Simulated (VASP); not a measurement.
# BaCuGe (P-6m2) in VASP: single point with PBEsol

Aim: the single point of BaCuGe with PBEsol.

Everything below comes from runs of VASP 6.6.1. Logs are shortened: lines on timing, memory, paths and dates and some standing lists are left out, and cuts for length are marked.

## Step 1: The cell of the first run

Symmetry: P-6m2, No. 187, hexagonal system. The conventional cell has a = 4.428 Å, b = 4.428 Å, c = 4.978 Å, α = 90.00°, β = 90.00°, γ = 120.00°. Ba (site symmetry -6m2) has 6 Cu at 3.57 Å and 6 Ge at 3.57 Å and 6 Ba at 4.43 Å within 4.7 Å. Within 3.4 Å of Cu (site symmetry -6m2) lie 3 Ge at 2.56 Å. Within 3.4 Å of Ge (site symmetry -6m2) lie 3 Cu at 2.56 Å.

## Step 2: Single point, PBEsol (Sr replaced by Ba, lengths x 1.027, strained)

INCAR

```
SYSTEM = BaCuGe
PREC     = Accurate       ! precision mode
ENCUT    = 520            ! plane-wave cutoff, eV
EDIFF    = 1E-6           ! SCF threshold, eV
ISMEAR   = 0              ! smearing method
SIGMA    = 0.1            ! smearing width, eV
LREAL    = .FALSE.        ! projectors in reciprocal space
LASPH    = .TRUE.         ! aspherical terms in the spheres
NELM     = 100            ! most SCF steps
ALGO     = Normal         ! electronic algorithm
ISIF     = 2              ! what is computed and relaxed
LWAVE    = .FALSE.        ! write WAVECAR
LCHARG   = .FALSE.        ! write CHGCAR
GGA      = PS             ! functional
NBANDS   = 24             ! bands
```

KPOINTS

```
Automatic mesh
0
G
  12 12 8
  0 0 0
```

POSCAR

```
BaCuGe
1.0
    4.4280575113      0.0000000000      0.0000000000
   -2.2140287556      3.8348102942      0.0000000000
    0.0000000000      0.0000000000      4.9782674669
Ba Cu Ge
1 1 1
Direct
    0.6666666700      0.3333333300      0.0000000000
    0.0000000000      0.0000000000      0.5000000000
    0.3333333300      0.6666666700      0.5000000000
```

Potentials or basis: VASP PAW PBE potentials, release 64 (Ba_sv, Cu, Ge_d).

Started as:

```bash
cat potpaw_PBE.64/Ba_sv/POTCAR potpaw_PBE.64/Cu/POTCAR potpaw_PBE.64/Ge_d/POTCAR > POTCAR
mpirun -np 1 vasp_std > vasp.out
```

OUTCAR:

```text
SYSTEM = BaCuGe
   PREC = Accurate
   ENCUT = 520
   EDIFF = 1E-6
   ISMEAR = 0
   LREAL = .FALSE.
   LASPH = .TRUE.
   NELM = 100
   ISIF = 2
   GGA = PS

 ion  position               nearest neighbor table
   1  0.667  0.333  0.000-   2 3.57   2 3.57   3 3.57   3 3.57   3 3.57   3 3.57   2 3.57   2 3.57
                             2 3.57   2 3.57   3 3.57   3 3.57
   2  0.000  0.000  0.500-   3 2.56   3 2.56   3 2.56   1 3.57   1 3.57   1 3.57   1 3.57   1 3.57
                             1 3.57
   3  0.333  0.667  0.500-   2 2.56   2 2.56   2 2.56   1 3.57   1 3.57   1 3.57   1 3.57   1 3.57
                             1 3.57

  LATTYP: Found a hexagonal cell.
 ALAT       =     4.4280575113
 C/A-ratio  =     1.1242553770

  Lattice vectors:

 A1 = (   4.4280575113,   0.0000000000,   0.0000000000)
 A2 = (  -2.2140287556,   3.8348102942,   0.0000000000)
 A3 = (   0.0000000000,   0.0000000000,   4.9782674669)

Analysis of symmetry for initial positions (statically):
=====================================================================
 Subroutine PRICEL returns:
 Original cell was already a primitive cell.

 Routine SETGRP: Setting up the symmetry group for a
 hexagonal supercell.

 Subroutine GETGRP returns: Found 12 space group operations
 (whereof 12 operations were pure point group operations)
 out of a pool of 24 trial point group operations.

The static configuration has the point symmetry D_3h.

Analysis of symmetry for dynamics (positions and initial velocities):
=====================================================================
 Subroutine PRICEL returns:
 Original cell was already a primitive cell.

 Routine SETGRP: Setting up the symmetry group for a
 hexagonal supercell.

 Subroutine GETGRP returns: Found 12 space group operations
 (whereof 12 operations were pure point group operations)
 out of a pool of 24 trial point group operations.

The dynamic configuration has the point symmetry D_3h.

 Subroutine INISYM returns: Found 12 space group operations
 (whereof 12 operations are pure point group operations),
 and found     1 'primitive' translations

----------------------------------------------------------------------------------------

                                     Primitive cell

  volume of cell :      84.5348

  direct lattice vectors                    reciprocal lattice vectors
     4.428057511  0.000000000  0.000000000     0.225832659  0.130384546  0.000000000
    -2.214028756  3.834810294  0.000000000     0.000000000  0.260769092  0.000000000
     0.000000000  0.000000000  4.978267467     0.000000000  0.000000000  0.200873096

  length of vectors
     4.428057511  4.428057511  4.978267467     0.260769092  0.260769092  0.200873096

  position of ions in fractional coordinates (direct lattice)
     0.666666670  0.333333330  0.000000000
     0.000000000  0.000000000  0.500000000
     0.333333330  0.666666670  0.500000000

  ion indices of the primitive-cell ions
   primitive index   ion index
                 1           1
                 2           2
                 3           3

----------------------------------------------------------------------------------------

 KPOINTS: Automatic mesh

Automatic generation of k-mesh.
 Grid dimensions read from file:
 generate k-points for:   12   12    8

 Generating k-lattice:

  Cartesian coordinates                     Fractional coordinates (reciprocal lattice)
     0.018819388  0.010865379  0.000000000     0.083333333  0.000000000  0.000000000
     0.000000000  0.021730758  0.000000000     0.000000000  0.083333333  0.000000000
     0.000000000  0.000000000  0.025109137     0.000000000  0.000000000  0.125000000

  Length of vectors
     0.021730758  0.021730758  0.025109137

  Shift w.r.t. Gamma in fractional coordinates (k-lattice)
     0.000000000  0.000000000  0.000000000

 Subroutine IBZKPT returns following result:
 ===========================================

 Found     95 irreducible k-points:

 Following reciprocal coordinates:
            Coordinates               Weight
  0.000000  0.000000  0.000000      1.000000
  0.083333  0.000000  0.000000      6.000000
  0.166667 -0.000000  0.000000      6.000000
  0.250000 -0.000000  0.000000      6.000000
  0.333333 -0.000000  0.000000      6.000000
  0.416667  0.000000  0.000000      6.000000
[... 16 lines left out ...]
  0.250000 -0.000000  0.125000     12.000000
  0.333333 -0.000000  0.125000     12.000000
 [... further k-points ...]
   k-points           NKPTS =     95   k-points in BZ     NKDIM =     95   number of bands    NBANDS=     24
   number of dos      NEDOS =    301   number of ions     NIONS =      3
   total plane-waves  NPLWV =  51840
   dimension x,y,z NGX =    36 NGY =   36 NGZ =   40
   dimension x,y,z NGXF=    72 NGYF=   72 NGZF=   80
   ions per type =               1   1   1
   NGX,Y,Z   is equivalent  to a cutoff of  13.52, 13.52, 13.36 a.u.
   NGXF,Y,Z  is equivalent  to a cutoff of  27.03, 27.03, 26.72 a.u.
 SYSTEM =  BaCuGe
   PREC   = accura    normal or accurate (medium, high low for compatibility)
   ISTART =      0    job   : 0-new  1-cont  2-samecut
   ICHARG =      2    charge: 1-file 2-atom 10-const
   ISPIN  =      1    spin polarized calculation?
   LNONCOLLINEAR =      F non collinear calculations
   LSORBIT =      F    spin-orbit coupling
   LASPH  =      T    aspherical Exc in radial PAW
   ENCUT  =  520.0 eV  38.22 Ry    6.18 a.u.   8.23  8.23  9.26*2*pi/ulx,y,z
   NELM   =    100;   NELMIN=  2; NELMDL= -5     # of ELM steps
   EDIFF  = 0.1E-05   stopping-criterion for ELM
   LREAL  =      F    real-space projection
   EDIFFG = 0.1E-04   stopping-criterion for IOM
   NSW    =      0    number of steps for IOM
   IBRION =     -1    ionic relax: 0-MD 1-quasi-New 2-CG
   NFREE  =      0    steps in history (QN), initial steepest desc. (CG)
   ISIF   =      2    stress and relaxation
   ISYM   =      2    0-nonsym 1-usesym 2-fastsym
   POTIM  = 0.5000    time-step for ionic-motion
   TEBEG  =    0.0;   TEEND  =   0.0 temperature during run
   PSTRESS=    0.0 pullay stress
   NELECT =      35.0000    total number of electrons
   NUPDOWN=      -1.0000    fix difference up-down
   EMIN   =  10.00;   EMAX   =-10.00  energy-range for DOS
   EFERMI =   0.00;   METHOD = LEGACY
   ISMEAR =     0;   SIGMA  =   0.10  broadening in eV -4-tet -1-fermi 0-gaus
   EFERMI_NEDOS =   21; number of points for ismear=-14 and -15
   IALGO  =     38    algorithm
   IMIX   =      4    mixing-type and parameters
     AMIX     =   0.40;   BMIX     =  1.00
     AMIX_MAG =   1.60;   BMIX_MAG =  1.00
  volume/ion in A,a.u.               =      28.18       190.16
  Fermi-wavevector in a.u.,A,eV,Ry     =   1.220166  2.305780 20.256436  1.488806
  Thomas-Fermi vector in A             =   2.355393
   LORBIT       =      0    0 simple, 1 ext, 2 COOP (PROOUT), +10 PAW based schemes
   GGA     = PS    functional components
   LHFCALC =     F    Hartree Fock is set to
   AEXX    =    0.0000 exact exchange contribution
   IVDW    =     0    specifies the selected vdW correction
   LEPSILON=     F    determine dielectric tensor
   LRPA    =     F    only Hartree local field effects (RPA)
 non-spin polarized calculation
 Gauss-broadening in eV      SIGMA  =   0.10
  energy-cutoff  :      520.00
  volume of cell :       84.53
 maximum number of plane-waves:      2298
 NGX is ok and might be reduce to    36
   NGX = 17   NGY = 17   NGZ = 19

 number of electron      34.9999995 magnetization

 Free energy of the ion-electron system (eV)
  ---------------------------------------------------
  ext. energy  EPLUGINS =         0.00000000
  ---------------------------------------------------
  free energy    TOTEN  =       -12.27265826 eV

  energy without entropy =      -12.25833178  energy(sigma->0) =      -12.26549502

 E-fermi :   2.9879     XC(G=0):  -9.5225

 val. band max:        2.9816882065   @ k =   0.0833   0.0833   0.3750
 cond. band min:       2.9896449306   @ k =   0.3333   0.3333   0.2500
 fundamental gap:      0.0079567241
 Fermi energy:         2.9878806504

 k-point     1 :       0.0000    0.0000    0.0000
  band No.  band energies     occupation
      1     -24.5902      2.00000
      2     -20.5638      2.00000
      3     -20.5638      2.00000
      4     -20.5382      2.00000
      5     -20.5382      2.00000
      6     -20.5352      2.00000
[... 16 lines left out ...]
     23       7.5337      0.00000
     24       7.5337      0.00000

 k-point     2 :       0.0833    0.0000    0.0000
  band No.  band energies     occupation
      1     -24.5880      2.00000
      2     -20.5639      2.00000
      3     -20.5637      2.00000
      4     -20.5383      2.00000
      5     -20.5382      2.00000
      6     -20.5352      2.00000
[... 16 lines left out ...]
     23       7.4851      0.00000
     24       7.6197      0.00000

 k-point     3 :       0.1667   -0.0000    0.0000
  band No.  band energies     occupation
      1     -24.5818      2.00000
      2     -20.5640      2.00000
      3     -20.5635      2.00000
      4     -20.5384      2.00000
      5     -20.5383      2.00000
      6     -20.5349      2.00000
[... 16 lines left out ...]
     23       7.3620      0.00000
     24       7.6789      0.00000
[... 514 lines left out ...]
 k-point    23 :       0.2500   -0.0000    0.1250
  band No.  band energies     occupation
      1     -24.5728      2.00000
      2     -20.5642      2.00000
      3     -20.5631      2.00000
      4     -20.5386      2.00000
      5     -20.5384      2.00000
      6     -20.5346      2.00000
[... 16 lines left out ...]
     23       7.9418      0.00000
     24       8.1130      0.00000

 k-point    24 :       0.3333   -0.0000    0.1250
  band No.  band energies     occupation
      1     -24.5644      2.00000
      2     -20.5644      2.00000
      3     -20.5627      2.00000
      4     -20.5388      2.00000
      5     -20.5384      2.00000
      6     -20.5342      2.00000
[... 16 lines left out ...]
     23       8.0582      0.00000
     24       8.1712      0.00000

 [... further k-points ...]

------------------------ aborting loop because EDIFF is reached ----------------------------------------

  FORCE on cell =-STRESS in cart. coord.  units (eV):
  Direction    XX          YY          ZZ          XY          YZ          ZX
  --------------------------------------------------------------------------------------
  -------------------------------------------------------------------------------------
  Total       -2.9071260     -2.9071260     -1.5320309     -0.0000000     -0.0000000      0.0000000
  in kB      -55.0984117    -55.0984117    -29.0363989     -0.0000000     -0.0000000      0.0000000
  external PRESSURE =     -46.4110741 kB  Pullay stress =       0.0000000 kB

 VOLUME and BASIS-vectors are now :
 -----------------------------------------------------------------------------
  energy-cutoff  :      520.00
  volume of cell :       84.53
      direct lattice vectors                 reciprocal lattice vectors
     4.428057511  0.000000000  0.000000000     0.225832659  0.130384546  0.000000000
    -2.214028756  3.834810294  0.000000000     0.000000000  0.260769092  0.000000000
     0.000000000  0.000000000  4.978267467     0.000000000  0.000000000  0.200873096

 POSITION                                       TOTAL-FORCE (eV/Angst)
 -----------------------------------------------------------------------------------
      2.21403      1.27827      0.00000        -0.000000      0.000000      0.000000
      0.00000      0.00000      2.48913         0.000000     -0.000000      0.000000
     -0.00000      2.55654      2.48913         0.000000     -0.000000      0.000000
 -----------------------------------------------------------------------------------
    total drift:                                0.000001     -0.000001      0.000000

  FREE ENERGIE OF THE ION-ELECTRON SYSTEM (eV)
  ---------------------------------------------------
  free  energy   TOTEN  =       -12.2726582587 eV

  energy  without entropy=      -12.2583317847  energy(sigma->0) =      -12.26549502
```

Wall time 4.1 min (1 thread of Intel Xeon Platinum 8259CL at 2.50GHz (Skylake/Cascade Lake), shared host); peak memory 0.37 GiB.

What came out:

```
Free energy            : -12.2727 eV
Pressure               : -4.6 GPa
Band gap on the k mesh : zero (an odd number of electrons rules out a gap without spin polarisation)
```

Stress tensor (GPa, compression positive):
```
-5.51  0.00  0.00
 0.00 -5.51  0.00
 0.00  0.00 -2.90
```

Levels at points of the mesh, in eV from the Fermi level:
| k point | band 15 | band 16 | band 17 | band 18 | band 19 | band 20 | band 21 | band 22 |
| --- | --- | --- | --- | --- | --- | --- | --- | --- |
| (0.00, 0.00, 0.00) | -2.40 | 0.05 | 0.79 | 0.84 | 0.84 | 1.72 | 4.48 | 4.48 |
| (0.50, 0.00, 0.00) | -2.44 | -2.38 | -0.23 | 0.12 | 0.95 | 3.38 | 3.70 | 3.97 |
| (0.00, 0.00, 0.50) | -2.41 | -2.30 | 1.63 | 1.63 | 2.66 | 2.89 | 2.89 | 3.09 |
| (0.50, 0.00, 0.50) | -2.36 | -2.30 | -0.64 | -0.45 | 0.86 | 3.27 | 4.64 | 5.66 |

Caveat: the cell differs from its parent crystal (Sr replaced by Ba, lengths x 1.027, strained); the pressure is far from zero, so the cell isn’t at rest at this level; the potentials were made for another functional, which shifts forces and pressure; spin-orbit coupling is left out, which moves the levels of the heavy elements.
